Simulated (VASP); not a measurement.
# Sr2SeS (R-3m) in VASP: notebook

The runs below take Sr2SeS through single point, with PBEsol.

Program: VASP 6.6.1. These are calculated values, not measurements. Logs are shortened: lines on timing, memory, paths and dates and some standing lists are left out, and cuts for length are marked.

## (1) The structure

Symmetry: R-3m, No. 166, trigonal system. The conventional cell has a = 4.356 Å, b = 4.356 Å, c = 21.367 Å, α = 90.00°, β = 90.00°, γ = 120.00°. Sr (site symmetry 3m) is surrounded by 3 S at 3.05 Å and 3 Se at 3.12 Å. Se (site symmetry -3m) has 6 Sr at 3.12 Å as nearest neighbours. Around S (site symmetry -3m) lie 6 Sr at 3.05 Å.

The cell comes from a database or a generator and needn't be the stable form of this composition.

## (2) Single point, PBEsol

INCAR reads:

```
SYSTEM = Sr2SeS
ALGO = Normal
EDIFF = 1E-6
ENCUT = 520
GGA = PS
ISIF = 2
ISMEAR = 0
LASPH = .True.
LCHARG = .False.
LREAL = .False.
LWAVE = .False.
NBANDS = 24
NELM = 100
PREC = Accurate
SIGMA = 0.02
```

KPOINTS reads:

```
k-points
0
Gamma
  9 9 9
  0 0 0
```

POSCAR reads:

```
Sr2SeS
1.0
    2.1781528691      1.2575571453      7.1221724763
   -2.1781528691      1.2575571453      7.1221724763
    0.0000000000     -2.5151142906      7.1221724763
Sr Se S
2 1 1
Direct
    0.2471840700      0.2471840700      0.2471840700
    0.7528159300      0.7528159300      0.7528159300
    0.0000000000      0.0000000000      0.0000000000
    0.5000000000      0.5000000000      0.5000000000
```

Potentials or basis: VASP PAW PBE potentials, release 64 (Sr_sv, Se, S).

Started as:

```
> cat potpaw_PBE.64/Sr_sv/POTCAR potpaw_PBE.64/Se/POTCAR potpaw_PBE.64/S/POTCAR > POTCAR
> mpirun -np 1 vasp_std > vasp.out
```

OUTCAR:

```text
SYSTEM = Sr2SeS
   EDIFF = 1E-6
   ENCUT = 520
   GGA = PS
   ISIF = 2
   ISMEAR = 0
   LASPH = .True.
   LREAL = .False.
   NELM = 100
   PREC = Accurate

 ion  position               nearest neighbor table
   1  0.247  0.247  0.247-   4 3.05   4 3.05   4 3.05   3 3.12   3 3.12   3 3.12   2 4.26   2 4.26
                             2 4.26   2 4.46   2 4.46   2 4.46
   2  0.753  0.753  0.753-   4 3.05   4 3.05   4 3.05   3 3.12   3 3.12   3 3.12   1 4.26   1 4.26
                             1 4.26   1 4.46   1 4.46   1 4.46
   3  0.000  0.000  0.000-   2 3.12   1 3.12   2 3.12   2 3.12   1 3.12   1 3.12
   4  0.500  0.500  0.500-   1 3.05   2 3.05   1 3.05   1 3.05   2 3.05   2 3.05

  LATTYP: Found a trigonal (rhomboedric) cell.
 ALAT       =     7.5532205500
 COS(alpha) =     0.8336808041

  Lattice vectors:

 A1 = (   2.1781528691,   1.2575571453,   7.1221724763)
 A2 = (  -2.1781528691,   1.2575571453,   7.1221724763)
 A3 = (   0.0000000000,  -2.5151142906,   7.1221724763)

Analysis of symmetry for initial positions (statically):
=====================================================================
 Subroutine PRICEL returns:
 Original cell was already a primitive cell.

 Routine SETGRP: Setting up the symmetry group for a
 trigonal (rhombohedral) supercell.

 Subroutine GETGRP returns: Found 12 space group operations
 (whereof 12 operations were pure point group operations)
 out of a pool of 12 trial point group operations.

The static configuration has the point symmetry D_3d.

Analysis of symmetry for dynamics (positions and initial velocities):
=====================================================================
 Subroutine PRICEL returns:
 Original cell was already a primitive cell.

 Routine SETGRP: Setting up the symmetry group for a
 trigonal (rhombohedral) supercell.

 Subroutine GETGRP returns: Found 12 space group operations
 (whereof 12 operations were pure point group operations)
 out of a pool of 12 trial point group operations.

The dynamic configuration has the point symmetry D_3d.

 Subroutine INISYM returns: Found 12 space group operations
 (whereof 12 operations are pure point group operations),
 and found     1 'primitive' translations

----------------------------------------------------------------------------------------

                                     Primitive cell

  volume of cell :     117.0523

  direct lattice vectors                    reciprocal lattice vectors
     2.178152869  1.257557145  7.122172476     0.229552300  0.132532082  0.046802199
    -2.178152869  1.257557145  7.122172476    -0.229552300  0.132532082  0.046802199
     0.000000000 -2.515114291  7.122172476     0.000000000 -0.265064164  0.046802199

  length of vectors
     7.553220550  7.553220550  7.553220550     0.269164368  0.269164368  0.269164368

  position of ions in fractional coordinates (direct lattice)
     0.247184070  0.247184070  0.247184070
     0.752815930  0.752815930  0.752815930
     0.000000000  0.000000000  0.000000000
     0.500000000  0.500000000  0.500000000

  ion indices of the primitive-cell ions
   primitive index   ion index
                 1           1
                 2           2
                 3           3
                 4           4

----------------------------------------------------------------------------------------

 KPOINTS: k-points

Automatic generation of k-mesh.
 Grid dimensions read from file:
 generate k-points for:    9    9    9

 Generating k-lattice:

  Cartesian coordinates                     Fractional coordinates (reciprocal lattice)
     0.025505811  0.014725787  0.005200244     0.111111111  0.000000000  0.000000000
    -0.025505811  0.014725787  0.005200244     0.000000000  0.111111111  0.000000000
     0.000000000 -0.029451574  0.005200244     0.000000000  0.000000000  0.111111111

  Length of vectors
     0.029907152  0.029907152  0.029907152

  Shift w.r.t. Gamma in fractional coordinates (k-lattice)
     0.000000000  0.000000000  0.000000000

 Subroutine IBZKPT returns following result:
 ===========================================

 Found     85 irreducible k-points:

 Following reciprocal coordinates:
            Coordinates               Weight
  0.000000  0.000000  0.000000      1.000000
  0.111111  0.000000 -0.000000      6.000000
  0.222222  0.000000  0.000000      6.000000
  0.333333  0.000000 -0.000000      6.000000
  0.444444  0.000000  0.000000      6.000000
  0.111111  0.111111 -0.000000      6.000000
[... 16 lines left out ...]
 -0.333333  0.333333  0.000000      6.000000
  0.444444  0.444444  0.000000      6.000000
 [... further k-points ...]
   k-points           NKPTS =     85   k-points in BZ     NKDIM =     85   number of bands    NBANDS=     24
   number of dos      NEDOS =    301   number of ions     NIONS =      4
   total plane-waves  NPLWV = 175616
   dimension x,y,z NGX =    56 NGY =   56 NGZ =   56
   dimension x,y,z NGXF=   112 NGYF=  112 NGZF=  112
   ions per type =               2   1   1
   NGX,Y,Z   is equivalent  to a cutoff of  12.33, 12.33, 12.33 a.u.
   NGXF,Y,Z  is equivalent  to a cutoff of  24.65, 24.65, 24.65 a.u.
 SYSTEM =  Sr2SeS
   PREC   = accura    normal or accurate (medium, high low for compatibility)
   ISTART =      0    job   : 0-new  1-cont  2-samecut
   ICHARG =      2    charge: 1-file 2-atom 10-const
   ISPIN  =      1    spin polarized calculation?
   LNONCOLLINEAR =      F non collinear calculations
   LSORBIT =      F    spin-orbit coupling
   LASPH  =      T    aspherical Exc in radial PAW
   ENCUT  =  520.0 eV  38.22 Ry    6.18 a.u.  14.04 14.04 14.04*2*pi/ulx,y,z
   NELM   =    100;   NELMIN=  2; NELMDL= -5     # of ELM steps
   EDIFF  = 0.1E-05   stopping-criterion for ELM
   LREAL  =      F    real-space projection
   EDIFFG = 0.1E-04   stopping-criterion for IOM
   NSW    =      0    number of steps for IOM
   IBRION =     -1    ionic relax: 0-MD 1-quasi-New 2-CG
   NFREE  =      0    steps in history (QN), initial steepest desc. (CG)
   ISIF   =      2    stress and relaxation
   ISYM   =      2    0-nonsym 1-usesym 2-fastsym
   POTIM  = 0.5000    time-step for ionic-motion
   TEBEG  =    0.0;   TEEND  =   0.0 temperature during run
   PSTRESS=    0.0 pullay stress
   NELECT =      32.0000    total number of electrons
   NUPDOWN=      -1.0000    fix difference up-down
   EMIN   =  10.00;   EMAX   =-10.00  energy-range for DOS
   EFERMI =   0.00;   METHOD = LEGACY
   ISMEAR =     0;   SIGMA  =   0.02  broadening in eV -4-tet -1-fermi 0-gaus
   EFERMI_NEDOS =   21; number of points for ismear=-14 and -15
   IALGO  =     38    algorithm
   IMIX   =      4    mixing-type and parameters
     AMIX     =   0.40;   BMIX     =  1.00
     AMIX_MAG =   1.60;   BMIX_MAG =  1.00
  volume/ion in A,a.u.               =      29.26       197.48
  Fermi-wavevector in a.u.,A,eV,Ry     =   1.062506  2.007846 15.359887  1.128920
  Thomas-Fermi vector in A             =   2.197959
   LORBIT       =      0    0 simple, 1 ext, 2 COOP (PROOUT), +10 PAW based schemes
   GGA     = PS    functional components
   LHFCALC =     F    Hartree Fock is set to
   AEXX    =    0.0000 exact exchange contribution
   IVDW    =     0    specifies the selected vdW correction
   LEPSILON=     F    determine dielectric tensor
   LRPA    =     F    only Hartree local field effects (RPA)
 non-spin polarized calculation
 Gauss-broadening in eV      SIGMA  =   0.02
  energy-cutoff  :      520.00
  volume of cell :      117.05
 maximum number of plane-waves:      3176
   NGX = 29   NGY = 29   NGZ = 29

 number of electron      31.9999999 magnetization

 Free energy of the ion-electron system (eV)
  ---------------------------------------------------
  ext. energy  EPLUGINS =         0.00000000
  ---------------------------------------------------
  free energy    TOTEN  =       -20.37866664 eV

  energy without entropy =      -20.37866664  energy(sigma->0) =      -20.37866664

 E-fermi :   1.8170     XC(G=0):  -8.9910

 val. band max:        1.6263219244   @ k =   0.0000   0.0000   0.0000
 cond. band min:       3.8244076967   @ k =  -0.4444  -0.4444   0.1111
 fundamental gap:      2.1980857723
 Fermi energy:         1.8169832009

 k-point     1 :       0.0000    0.0000    0.0000
  band No.  band energies     occupation
      1     -32.1109      2.00000
      2     -32.0969      2.00000
      3     -14.4172      2.00000
      4     -14.1132      2.00000
      5     -14.1132      2.00000
      6     -14.0949      2.00000
[... 16 lines left out ...]
     23       6.5567      0.00000
     24       7.6222      0.00000

 k-point     2 :       0.1111    0.0000   -0.0000
  band No.  band energies     occupation
      1     -32.1095      2.00000
      2     -32.0963      2.00000
      3     -14.3976      2.00000
      4     -14.1342      2.00000
      5     -14.1272      2.00000
      6     -14.1176      2.00000
[... 16 lines left out ...]
     23       7.0621      0.00000
     24       7.3663      0.00000

 k-point     3 :       0.2222    0.0000    0.0000
  band No.  band energies     occupation
      1     -32.1056      2.00000
      2     -32.0949      2.00000
      3     -14.3469      2.00000
      4     -14.2048      2.00000
      5     -14.1861      2.00000
      6     -14.1286      2.00000
[... 16 lines left out ...]
     23       7.1264      0.00000
     24       7.9517      0.00000

 k-point     4 :       0.3333    0.0000   -0.0000
  band No.  band energies     occupation
      1     -32.1007      2.00000
      2     -32.0937      2.00000
      3     -14.3006      2.00000
      4     -14.2747      2.00000
      5     -14.2374      2.00000
      6     -14.1407      2.00000
[... 16 lines left out ...]
     23       7.8203      0.00000
     24       7.9953      0.00000

 k-point     5 :       0.4444    0.0000    0.0000
  band No.  band energies     occupation
      1     -32.0966      2.00000
      2     -32.0939      2.00000
      3     -14.3282      2.00000
      4     -14.3077      2.00000
      5     -14.2043      2.00000
      6     -14.1555      2.00000
[... 16 lines left out ...]
     23       8.3815      0.00000
     24       8.6673      0.00000

 k-point     6 :       0.1111    0.1111   -0.0000
  band No.  band energies     occupation
      1     -32.1093      2.00000
      2     -32.0964      2.00000
      3     -14.3949      2.00000
      4     -14.1374      2.00000
      5     -14.1280      2.00000
      6     -14.1204      2.00000
[... 16 lines left out ...]
     23       6.9005      0.00000
     24       7.4571      0.00000
[... 379 lines left out ...]
 k-point    21 :       0.4444    0.3333    0.0000
  band No.  band energies     occupation
      1     -32.0982      2.00000
      2     -32.0932      2.00000
      3     -14.3708      2.00000
      4     -14.2842      2.00000
      5     -14.1852      2.00000
      6     -14.1801      2.00000
[... 16 lines left out ...]
     23       8.2353      0.00000
     24       8.3762      0.00000

 k-point    22 :      -0.4444    0.3333   -0.0000
  band No.  band energies     occupation
      1     -32.0957      2.00000
      2     -32.0930      2.00000
      3     -14.3574      2.00000
      4     -14.2728      2.00000
      5     -14.2322      2.00000
      6     -14.1631      2.00000
[... 16 lines left out ...]
     23       8.4268      0.00000
     24       8.4782      0.00000

 k-point    23 :      -0.3333    0.3333    0.0000
  band No.  band energies     occupation
      1     -32.0939      2.00000
      2     -32.0939      2.00000
      3     -14.3086      2.00000
      4     -14.2932      2.00000
      5     -14.2386      2.00000
      6     -14.2010      2.00000
[... 16 lines left out ...]
     23       8.3177      0.00000
     24       8.4665      0.00000

 k-point    24 :       0.4444    0.4444    0.0000
  band No.  band energies     occupation
      1     -32.0976      2.00000
      2     -32.0929      2.00000
      3     -14.4074      2.00000
      4     -14.2917      2.00000
      5     -14.1772      2.00000
      6     -14.1717      2.00000
[... 16 lines left out ...]
     23       8.0060      0.00000
     24       8.7508      0.00000

 [... further k-points ...]
[... 5 lines left out ...]
  --------------------------------------------------------------------------------------
  -------------------------------------------------------------------------------------
  Total       -1.1753337     -1.1753337     -1.1732823      0.0000000     -0.0000000      0.0000000
  in kB      -16.0876250    -16.0876250    -16.0595472      0.0000000     -0.0000000      0.0000000
  external PRESSURE =     -16.0782657 kB  Pullay stress =       0.0000000 kB

 VOLUME and BASIS-vectors are now :
 -----------------------------------------------------------------------------
  energy-cutoff  :      520.00
  volume of cell :      117.05
      direct lattice vectors                 reciprocal lattice vectors
     2.178152869  1.257557145  7.122172476     0.229552300  0.132532082  0.046802199
    -2.178152869  1.257557145  7.122172476    -0.229552300  0.132532082  0.046802199
     0.000000000 -2.515114291  7.122172476     0.000000000 -0.265064164  0.046802199

 POSITION                                       TOTAL-FORCE (eV/Angst)
 -----------------------------------------------------------------------------------
      0.00000      0.00000      5.28146         0.000000     -0.000000      0.002832
      0.00000      0.00000     16.08505         0.000000      0.000000     -0.002832
      0.00000      0.00000      0.00000         0.000000     -0.000000     -0.000000
      0.00000      0.00000     10.68326        -0.000000     -0.000000      0.000000
 -----------------------------------------------------------------------------------
    total drift:                               -0.000000     -0.000000      0.000000

  FREE ENERGIE OF THE ION-ELECTRON SYSTEM (eV)
  ---------------------------------------------------
  free  energy   TOTEN  =       -20.3786666428 eV

  energy  without entropy=      -20.3786666428  energy(sigma->0) =      -20.37866664
```

It took 6 min on 1 thread of Intel Xeon Platinum 8559C (Emerald Rapids), shared host; peak memory 0.57 GiB.

Results:

| Item | Value |
| --- | --- |
| Free energy | -20.3787 eV |
| Pressure | -1.6 GPa |
| Band gap on the k mesh | 2.20 eV, indirect (least direct gap 2.72 eV) |

Forces on the atoms (eV/Å):
```
Sr   0.000  0.000  0.003
Sr   0.000  0.000 -0.003
Se   0.000  0.000  0.000
S    0.000  0.000  0.000
```

Levels at points of the mesh, in eV from the valence-band top:
```
           k point  band 12  band 13  band 14  band 15  band 16  band 17  band 18  band 19  band 20  band 21
(0.00, 0.00, 0.00)    -1.20    -1.20    -0.08     0.00     0.00     2.99     4.05     4.05     4.06     4.80
```

Caveat: the PAW data sets were made with another functional, which shifts forces and pressure a little; an odd mesh through Γ misses points on the zone boundary, where band edges often lie.

## (3) Single point, PBEsol (all atoms moved at random (sigma 0.07 Å), cell strained at random (1 %))

INCAR reads:

```
SYSTEM = Sr2SeS
ALGO = Normal ; EDIFF = 1E-6
ENCUT = 520 ; GGA = PS
ISIF = 2 ; ISMEAR = 0
LASPH = .True. ; LCHARG = .True.
LELF = .True. ; LREAL = .False.
LVHAR = .True. ; LWAVE = .False.
NBANDS = 24 ; NELM = 100
PREC = Accurate ; SIGMA = 0.02
```

KPOINTS reads:

```
k-points
0
Gamma
  6 6 6
  0 0 0
```

POSCAR reads:

```
Sr2SeS
1.0
    2.1652687334      1.2927363310      7.1467498357
   -2.2001089275      1.2659923346      7.1621270781
   -0.0405810773     -2.5260607300      7.1486703018
Sr Se S
2 1 1
Direct
    0.2464032515      0.2367661838      0.2234859359
    0.7517554984      0.7517630866      0.7530799954
   -0.0099010202     -0.0103138170      0.0091192113
    0.5028467734      0.5056959453      0.4778643859
```

Potentials or basis: VASP PAW PBE potentials, release 64 (Sr_sv, Se, S).

Started as:

```
> cat potpaw_PBE.64/Sr_sv/POTCAR potpaw_PBE.64/Se/POTCAR potpaw_PBE.64/S/POTCAR > POTCAR
> mpirun -np 1 vasp_std > vasp.out
```

It took 8.6 min on 1 thread of Intel Xeon Platinum 8559C (Emerald Rapids), shared host; peak memory 0.65 GiB.

It converged, with:

* Free energy: -20.2172 eV
* Pressure: -2.0 GPa
* Largest force: 1.098 eV/Å
* Band gap on the k mesh: 1.78 eV, indirect (least direct gap 2.29 eV)

Forces in eV/Å, atoms in the order of the input:
```
Sr  -0.067 -0.032  1.095
Sr  -0.010  0.080 -0.930
Se   0.014  0.157 -0.111
S    0.062 -0.205 -0.055
```

Stress tensor (GPa, compression positive):
```
-1.73 -0.33  0.09
-0.33 -1.93 -0.23
 0.09 -0.23 -2.26
```

Levels at points of the mesh, in eV from the valence-band top:
```
           k point  band 13  band 14  band 15  band 16  band 17  band 18  band 19  band 20
(0.00, 0.00, 0.00)    -1.82    -0.39    -0.06     0.00     2.50     3.54     3.65     3.83
(0.50, 0.00, 0.00)    -1.85    -1.81    -1.24    -0.55     2.69     3.78     5.15     6.00
(0.00, 0.50, 0.00)    -1.87    -1.83    -1.24    -0.63     2.70     3.76     5.10     6.03
(0.50, 0.50, 0.00)    -1.84    -1.38    -0.86    -0.51     1.78     4.38     4.99     5.47
(0.00, 0.00, 0.50)    -1.82    -1.80    -1.24    -0.57     2.72     3.74     5.09     6.01
(0.50, 0.00, 0.50)    -1.91    -1.41    -0.82    -0.57     1.79     4.35     4.98     5.44
(0.00, 0.50, 0.50)    -1.86    -1.38    -0.87    -0.49     1.80     4.39     4.97     5.40
(0.50, 0.50, 0.50)    -1.72    -1.65    -0.32    -0.26     3.44     3.70     4.01     4.12
```

Caveat: the PAW data sets were made with another functional, which shifts forces and pressure a little.
